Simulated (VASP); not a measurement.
# Energy against moment in Al2Cu (Khatyrkite), part 3 of 3

What does it cost to change the moment of Al2Cu (Khatyrkite)? The start is a cell from a database of measured crystal structures.

VASP 6.6.1, plane waves and PAW; the level of theory is named at each step.

So far. Step 6 (Fixed spin moment, fixed moment 1.03): Energy at zero smearing: -26.94996 eV. Step 6 (Fixed spin moment, fixed moment 1.03): The run ends at a pressure of -6.14 GPa, with forces up to 0.15 eV/Å.

## Step 7: Fixed spin moment, fixed moment 1.37

Level of this step: LDA, spin-polarised, total moment fixed; plane waves and PAW (Cu, Al) (VASP).

Input file INCAR:

```
SYSTEM = Al2Cu
PREC = Accurate
ENCUT = 360
EDIFF = 1E-06
NELM = 150
ISMEAR = 0
SIGMA = 0.1
LREAL = .FALSE.
ALGO = Normal
GGA = CA
NBANDS = 26
ISPIN = 2
MAGMOM = 0.69 0.69 0 0 0 0
LASPH = .TRUE.
LMAXMIX = 4
LORBIT = 11
LWAVE = .FALSE.
LCHARG = .FALSE.
AMIX = 0.2
BMIX = 1E-04
AMIX_MAG = 0.8
BMIX_MAG = 1E-04
NUPDOWN = 1.37
```

Input file POSCAR:

```
Al2Cu
1.0
   -3.0335000000      3.0335000000      2.4385000000
    3.0335000000     -3.0335000000      2.4385000000
    3.0335000000      3.0335000000     -2.4385000000
Cu Al
2 4
Direct
    0.2500000000      0.2500000000      0.0000000000
    0.7500000000      0.7500000000      0.0000000000
    0.3419000000      0.1581000000      0.5000000000
    0.8419000000      0.3419000000      0.1838000000
    0.6581000000      0.8419000000      0.5000000000
    0.1581000000      0.6581000000      0.8162000000
```

Input file KPOINTS:

```
Automatic mesh
0
Gamma
7 7 7
0 0 0
```

Potentials, in the order of the species: Cu and Al (LDA family, release 64).

Started as:

```
mpirun -np 1 vasp_std
```

Output:

```text
[... set-up lines as in an earlier step ...]
 entering main loop
       N       E                     dE             d eps       ncg     rms          rms(c)
DAV:   1     0.159144836521E+03    0.15914E+03   -0.10481E+04  4168   0.109E+03
DAV:   2    -0.220333868823E+02   -0.18118E+03   -0.16861E+03  4190   0.251E+02
DAV:   3    -0.311913007544E+02   -0.91579E+01   -0.86673E+01  5400   0.768E+01
DAV:   4    -0.314493661645E+02   -0.25807E+00   -0.25693E+00  6208   0.111E+01
[...]
DAV:  15    -0.268030360836E+02    0.28044E-04   -0.27208E-05  5872   0.141E-01    0.222E-02
DAV:  16    -0.268030254476E+02    0.10636E-04   -0.36821E-05  6396   0.147E-01    0.496E-03
DAV:  17    -0.268030256780E+02   -0.23045E-06   -0.35309E-06  3842   0.179E-02
   1 F= -.26803026E+02 E0= -.26797044E+02  d E =-.119636E-01  mag=     1.3700
```

Run time: 2.1 min. Hardware: 1 MPI rank of AMD EPYC 7R43, shared host; peak memory 0.17 GiB.

Parts of OUTCAR (step 7):

```text
  Total       -3.1223077     -3.1223077     -3.5878408      0.0000000     -0.0000000      0.0000000
  in kB      -55.7333995    -55.7333995    -64.0431964      0.0000000     -0.0000000      0.0000000
  external PRESSURE =     -58.5033318 kB  Pullay stress =       0.0000000 kB

 POSITION                                       TOTAL-FORCE (eV/Angst)
 -----------------------------------------------------------------------------------
      0.00000      0.00000      1.21925         0.000000     -0.000000      0.000000
      0.00000      0.00000      3.65775         0.000000     -0.000000      0.000000
      0.95919      2.07431      0.00000         0.114855     -0.114855      0.000000
     -0.95919      2.07431      2.43850        -0.114855     -0.114855      0.000000
      2.07431      0.95919      2.43850        -0.114855      0.114855      0.000000
      3.99269      0.95919     -0.00000         0.114855      0.114855     -0.000000
 -----------------------------------------------------------------------------------
    total drift:                               -0.000000     -0.000000     -0.000000

  FREE ENERGIE OF THE ION-ELECTRON SYSTEM (eV)
  ---------------------------------------------------
  free  energy   TOTEN  =       -26.8030256780 eV

  energy  without entropy=      -26.7910620557  energy(sigma->0) =      -26.79704387

 magnetization (x)
# of ion       s       p       d       tot
------------------------------------------
    1        0.014   0.049   0.073   0.136
    2        0.014   0.049   0.073   0.136
    3        0.025   0.044   0.000   0.069
    4        0.025   0.044   0.000   0.069
    5        0.025   0.044   0.000   0.069
    6        0.025   0.044   0.000   0.069
--------------------------------------------------
tot          0.128   0.274   0.145   0.547

[... 2 parts as in an earlier step ...]

[... 1 further part left out ...]
[key lines of the parts left out:]
E-fermi :   7.2205
```

Energy at zero smearing: -26.79704 eV.

The run ends at a pressure of -5.85 GPa, with forces up to 0.16 eV/Å.

## Step 8: Fixed spin moment, fixed moment 1.71

Changes to INCAR since step 7:

```diff
@@ -12,3 +12,3 @@
 ISPIN = 2
-MAGMOM = 0.69 0.69 0 0 0 0
+MAGMOM = 0.86 0.86 0 0 0 0
 LASPH = .TRUE.
@@ -22,2 +22,2 @@
 BMIX_MAG = 1E-04
-NUPDOWN = 1.37
+NUPDOWN = 1.71
```

POSCAR is that of step 7.

KPOINTS is that of step 7.

Started as:

```
mpirun -np 1 vasp_std
```

Output:

```text
[... set-up lines as in an earlier step ...]
 entering main loop
       N       E                     dE             d eps       ncg     rms          rms(c)
DAV:   1     0.159232619500E+03    0.15923E+03   -0.10480E+04  4168   0.109E+03
DAV:   2    -0.218064937369E+02   -0.18104E+03   -0.16857E+03  4188   0.251E+02
DAV:   3    -0.309862579257E+02   -0.91798E+01   -0.86981E+01  5386   0.768E+01
DAV:   4    -0.312455766773E+02   -0.25932E+00   -0.25810E+00  6192   0.111E+01
[...]
DAV:  15    -0.266066516513E+02    0.87510E-05   -0.99888E-06  6210   0.800E-02    0.118E-02
DAV:  16    -0.266066486156E+02    0.30357E-05   -0.84814E-06  6400   0.669E-02    0.252E-03
DAV:  17    -0.266066486716E+02   -0.56035E-07   -0.74972E-07  2524   0.592E-03
   1 F= -.26606649E+02 E0= -.26601480E+02  d E =-.103383E-01  mag=     1.7100
```

Run time: 1.9 min. Hardware: 1 MPI rank; peak memory 0.17 GiB.

OUTCAR, selected parts (step 8):

```text
  Total       -3.0765964     -3.0765964     -3.1422784      0.0000000     -0.0000000      0.0000000
  in kB      -54.9174496    -54.9174496    -56.0898782      0.0000000     -0.0000000      0.0000000
  external PRESSURE =     -55.3082591 kB  Pullay stress =       0.0000000 kB

 POSITION                                       TOTAL-FORCE (eV/Angst)
 -----------------------------------------------------------------------------------
      0.00000      0.00000      1.21925         0.000000     -0.000000     -0.000000
      0.00000      0.00000      3.65775        -0.000000      0.000000     -0.000000
      0.95919      2.07431      0.00000         0.112413     -0.112413     -0.000000
     -0.95919      2.07431      2.43850        -0.112413     -0.112413     -0.000000
      2.07431      0.95919      2.43850        -0.112413      0.112413     -0.000000
      3.99269      0.95919     -0.00000         0.112413      0.112413      0.000000
 -----------------------------------------------------------------------------------
    total drift:                               -0.000000     -0.000000     -0.000000

  FREE ENERGIE OF THE ION-ELECTRON SYSTEM (eV)
  ---------------------------------------------------
  free  energy   TOTEN  =       -26.6066486716 eV

  energy  without entropy=      -26.5963103566  energy(sigma->0) =      -26.60147951

 magnetization (x)
# of ion       s       p       d       tot
------------------------------------------
    1        0.017   0.060   0.090   0.167
    2        0.017   0.060   0.090   0.167
    3        0.031   0.055   0.000   0.086
    4        0.031   0.055   0.000   0.086
    5        0.031   0.055   0.000   0.086
    6        0.031   0.055   0.000   0.086
--------------------------------------------------
tot          0.158   0.342   0.180   0.679

[... 2 parts as in an earlier step ...]

[... 1 further part left out ...]
[key lines of the parts left out:]
E-fermi :   7.1303
```

Energy at zero smearing: -26.60148 eV.

The run ends at a pressure of -5.53 GPa, with forces up to 0.16 eV/Å.

## Step 9: Fixed spin moment, fixed moment 2.06

Changes to INCAR since step 8:

```diff
@@ -12,3 +12,3 @@
 ISPIN = 2
-MAGMOM = 0.86 0.86 0 0 0 0
+MAGMOM = 1.03 1.03 0 0 0 0
 LASPH = .TRUE.
@@ -22,2 +22,2 @@
 BMIX_MAG = 1E-04
-NUPDOWN = 1.71
+NUPDOWN = 2.06
```

POSCAR is that of step 8.

KPOINTS is that of step 8.

Started as:

```
mpirun -np 1 vasp_std
```

Output:

```text
[... set-up lines as in an earlier step ...]
 entering main loop
       N       E                     dE             d eps       ncg     rms          rms(c)
DAV:   1     0.159350159412E+03    0.15935E+03   -0.10522E+04  4168   0.109E+03
DAV:   2    -0.215107378809E+02   -0.18086E+03   -0.16862E+03  4188   0.251E+02
DAV:   3    -0.307290326963E+02   -0.92183E+01   -0.87420E+01  5394   0.767E+01
DAV:   4    -0.309897169044E+02   -0.26068E+00   -0.25942E+00  6168   0.111E+01
[...]
DAV:  14    -0.263422530167E+02    0.46834E-05   -0.78466E-05  6654   0.191E-01    0.136E-02
DAV:  15    -0.263422515081E+02    0.15085E-05   -0.77651E-06  5752   0.421E-02    0.768E-03
DAV:  16    -0.263422516986E+02   -0.19047E-06   -0.41113E-07  2600   0.133E-02
   1 F= -.26342252E+02 E0= -.26337021E+02  d E =-.104610E-01  mag=     2.0600
```

Wall time 1.8 min (1 MPI rank); peak memory 0.17 GiB.

From OUTCAR (step 9):

```text
  Total       -2.9518781     -2.9518781     -2.2312436      0.0000000      0.0000000      0.0000000
  in kB      -52.6912194    -52.6912194    -39.8278470      0.0000000      0.0000000      0.0000000
  external PRESSURE =     -48.4034286 kB  Pullay stress =       0.0000000 kB

 POSITION                                       TOTAL-FORCE (eV/Angst)
 -----------------------------------------------------------------------------------
      0.00000      0.00000      1.21925        -0.000000      0.000000     -0.000000
      0.00000      0.00000      3.65775        -0.000000      0.000000     -0.000000
      0.95919      2.07431      0.00000         0.114113     -0.114113     -0.000000
     -0.95919      2.07431      2.43850        -0.114113     -0.114113      0.000000
      2.07431      0.95919      2.43850        -0.114113      0.114113     -0.000000
      3.99269      0.95919     -0.00000         0.114113      0.114113     -0.000000
 -----------------------------------------------------------------------------------
    total drift:                               -0.000000     -0.000000     -0.000000

  FREE ENERGIE OF THE ION-ELECTRON SYSTEM (eV)
  ---------------------------------------------------
  free  energy   TOTEN  =       -26.3422516986 eV

  energy  without entropy=      -26.3317907048  energy(sigma->0) =      -26.33702120

 magnetization (x)
# of ion       s       p       d       tot
------------------------------------------
    1        0.020   0.071   0.109   0.201
    2        0.020   0.071   0.109   0.201
    3        0.037   0.067   0.000   0.103
    4        0.037   0.067   0.000   0.103
    5        0.037   0.067   0.000   0.103
    6        0.037   0.067   0.000   0.103
--------------------------------------------------
tot          0.187   0.409   0.218   0.815

[... 2 parts as in an earlier step ...]

[... 1 further part left out ...]
[key lines of the parts left out:]
E-fermi :   7.0440
```

Spin moment in the PAW sphere by atom:

```
atom  spin moment in the PAW sphere (μB)
 Cu1                               0.201
 Cu2                               0.201
 Al3                               0.103
 Al4                               0.103
 Al5                               0.103
 Al6                               0.103
```

Energy at zero smearing: -26.33702 eV.

The run ends at a pressure of -4.84 GPa, with forces up to 0.16 eV/Å.

## Step 10: Fixed spin moment, fixed moment 2.4

Changes to INCAR since step 9:

```diff
@@ -12,3 +12,3 @@
 ISPIN = 2
-MAGMOM = 1.03 1.03 0 0 0 0
+MAGMOM = 1.2 1.2 0 0 0 0
 LASPH = .TRUE.
@@ -22,2 +22,2 @@
 BMIX_MAG = 1E-04
-NUPDOWN = 2.06
+NUPDOWN = 2.4
```

POSCAR is that of step 9.

KPOINTS is that of step 9.

Started as:

```
mpirun -np 1 vasp_std
```

Output:

```text
[... set-up lines as in an earlier step ...]
 entering main loop
       N       E                     dE             d eps       ncg     rms          rms(c)
DAV:   1     0.159492508651E+03    0.15949E+03   -0.10529E+04  4168   0.109E+03
DAV:   2    -0.211764386982E+02   -0.18067E+03   -0.16876E+03  4188   0.251E+02
DAV:   3    -0.304419198121E+02   -0.92655E+01   -0.87919E+01  5412   0.766E+01
DAV:   4    -0.307011935841E+02   -0.25927E+00   -0.25803E+00  6184   0.110E+01
[...]
DAV:  14    -0.260319270670E+02    0.45450E-04   -0.15278E-04  6606   0.312E-01    0.126E-02
DAV:  15    -0.260319285439E+02   -0.14769E-05   -0.17067E-05  4786   0.263E-02    0.101E-02
DAV:  16    -0.260319292763E+02   -0.73246E-06   -0.87647E-07  2520   0.208E-02
   1 F= -.26031929E+02 E0= -.26026986E+02  d E =-.988745E-02  mag=     2.4000
```

Elapsed: 1.8 min, on 1 MPI rank; peak memory 0.18 GiB.

OUTCAR, selected parts (step 10):

```text
  Total       -2.4996636     -2.4996636     -2.2247416      0.0000000      0.0000000      0.0000000
  in kB      -44.6191609    -44.6191609    -39.7117848      0.0000000      0.0000000      0.0000000
  external PRESSURE =     -42.9833689 kB  Pullay stress =       0.0000000 kB

 POSITION                                       TOTAL-FORCE (eV/Angst)
 -----------------------------------------------------------------------------------
      0.00000      0.00000      1.21925         0.000000     -0.000000      0.000000
      0.00000      0.00000      3.65775         0.000000     -0.000000      0.000000
      0.95919      2.07431      0.00000         0.108683     -0.108683      0.000000
     -0.95919      2.07431      2.43850        -0.108683     -0.108683      0.000000
      2.07431      0.95919      2.43850        -0.108683      0.108683      0.000000
      3.99269      0.95919     -0.00000         0.108683      0.108683     -0.000000
 -----------------------------------------------------------------------------------
    total drift:                               -0.000000     -0.000000     -0.000000

  FREE ENERGIE OF THE ION-ELECTRON SYSTEM (eV)
  ---------------------------------------------------
  free  energy   TOTEN  =       -26.0319292763 eV

  energy  without entropy=      -26.0220418309  energy(sigma->0) =      -26.02698555

 magnetization (x)
# of ion       s       p       d       tot
------------------------------------------
    1        0.023   0.080   0.129   0.233
    2        0.023   0.080   0.129   0.233
    3        0.044   0.077   0.000   0.120
    4        0.044   0.077   0.000   0.120
    5        0.044   0.077   0.000   0.120
    6        0.044   0.077   0.000   0.120
--------------------------------------------------
tot          0.221   0.467   0.259   0.947

[... 2 parts as in an earlier step ...]

[... 1 further part left out ...]
[key lines of the parts left out:]
E-fermi :   6.8880
```

Energy at zero smearing: -26.02699 eV.

The run ends at a pressure of -4.30 GPa, with forces up to 0.15 eV/Å.

## Step 11: Summary

This step: fixed spin moments, LDA; plane waves and PAW (VASP 6.6.1).

No new run; the numbers come from the runs before.

Numbers from this step:

- free moment: 0 μB
- magnetic energy: -1.00e-5 meV/magnetic atom

Energy above the free run against moment of the cell:

```
moment of the cell (μB)  energy above the free run (meV/magnetic atom)
                  0.000                                              0
                  0.340                                           22.8
                  0.690                                           67.4
                  1.030                                            124
                  1.370                                            200
                  1.710                                            298
                  2.060                                            430
                  2.400                                            585
```

## Step 12: Outcome

```json
{
  "free moment": "0 μB"
}
```

**Reading.** Left free, the cell holds 0.00 μB. Forcing 2.4 μB costs 585 meV for each atom counted as magnetic, from the free run. The cell is non-magnetic at this level.

[Lines on the potential files, build, host, timing and source positions are cut from VASP's logs without a mark.]

[Logs are printed without paths, hosts, clocks, repeated set-up lines and the standing remarks that a program may print on its own settings, such as how far it seeks lower states.]

[Hosts, paths, dates, database ids (printed as entryN), source tags and the programs' standing remarks are cut or masked in the printed files.]

[In band tables of VASP the shares of atoms and orbitals are scaled to a sum of 1 inside the atoms' spheres.]

[Runs that stopped without an error message from VASP are left out.]
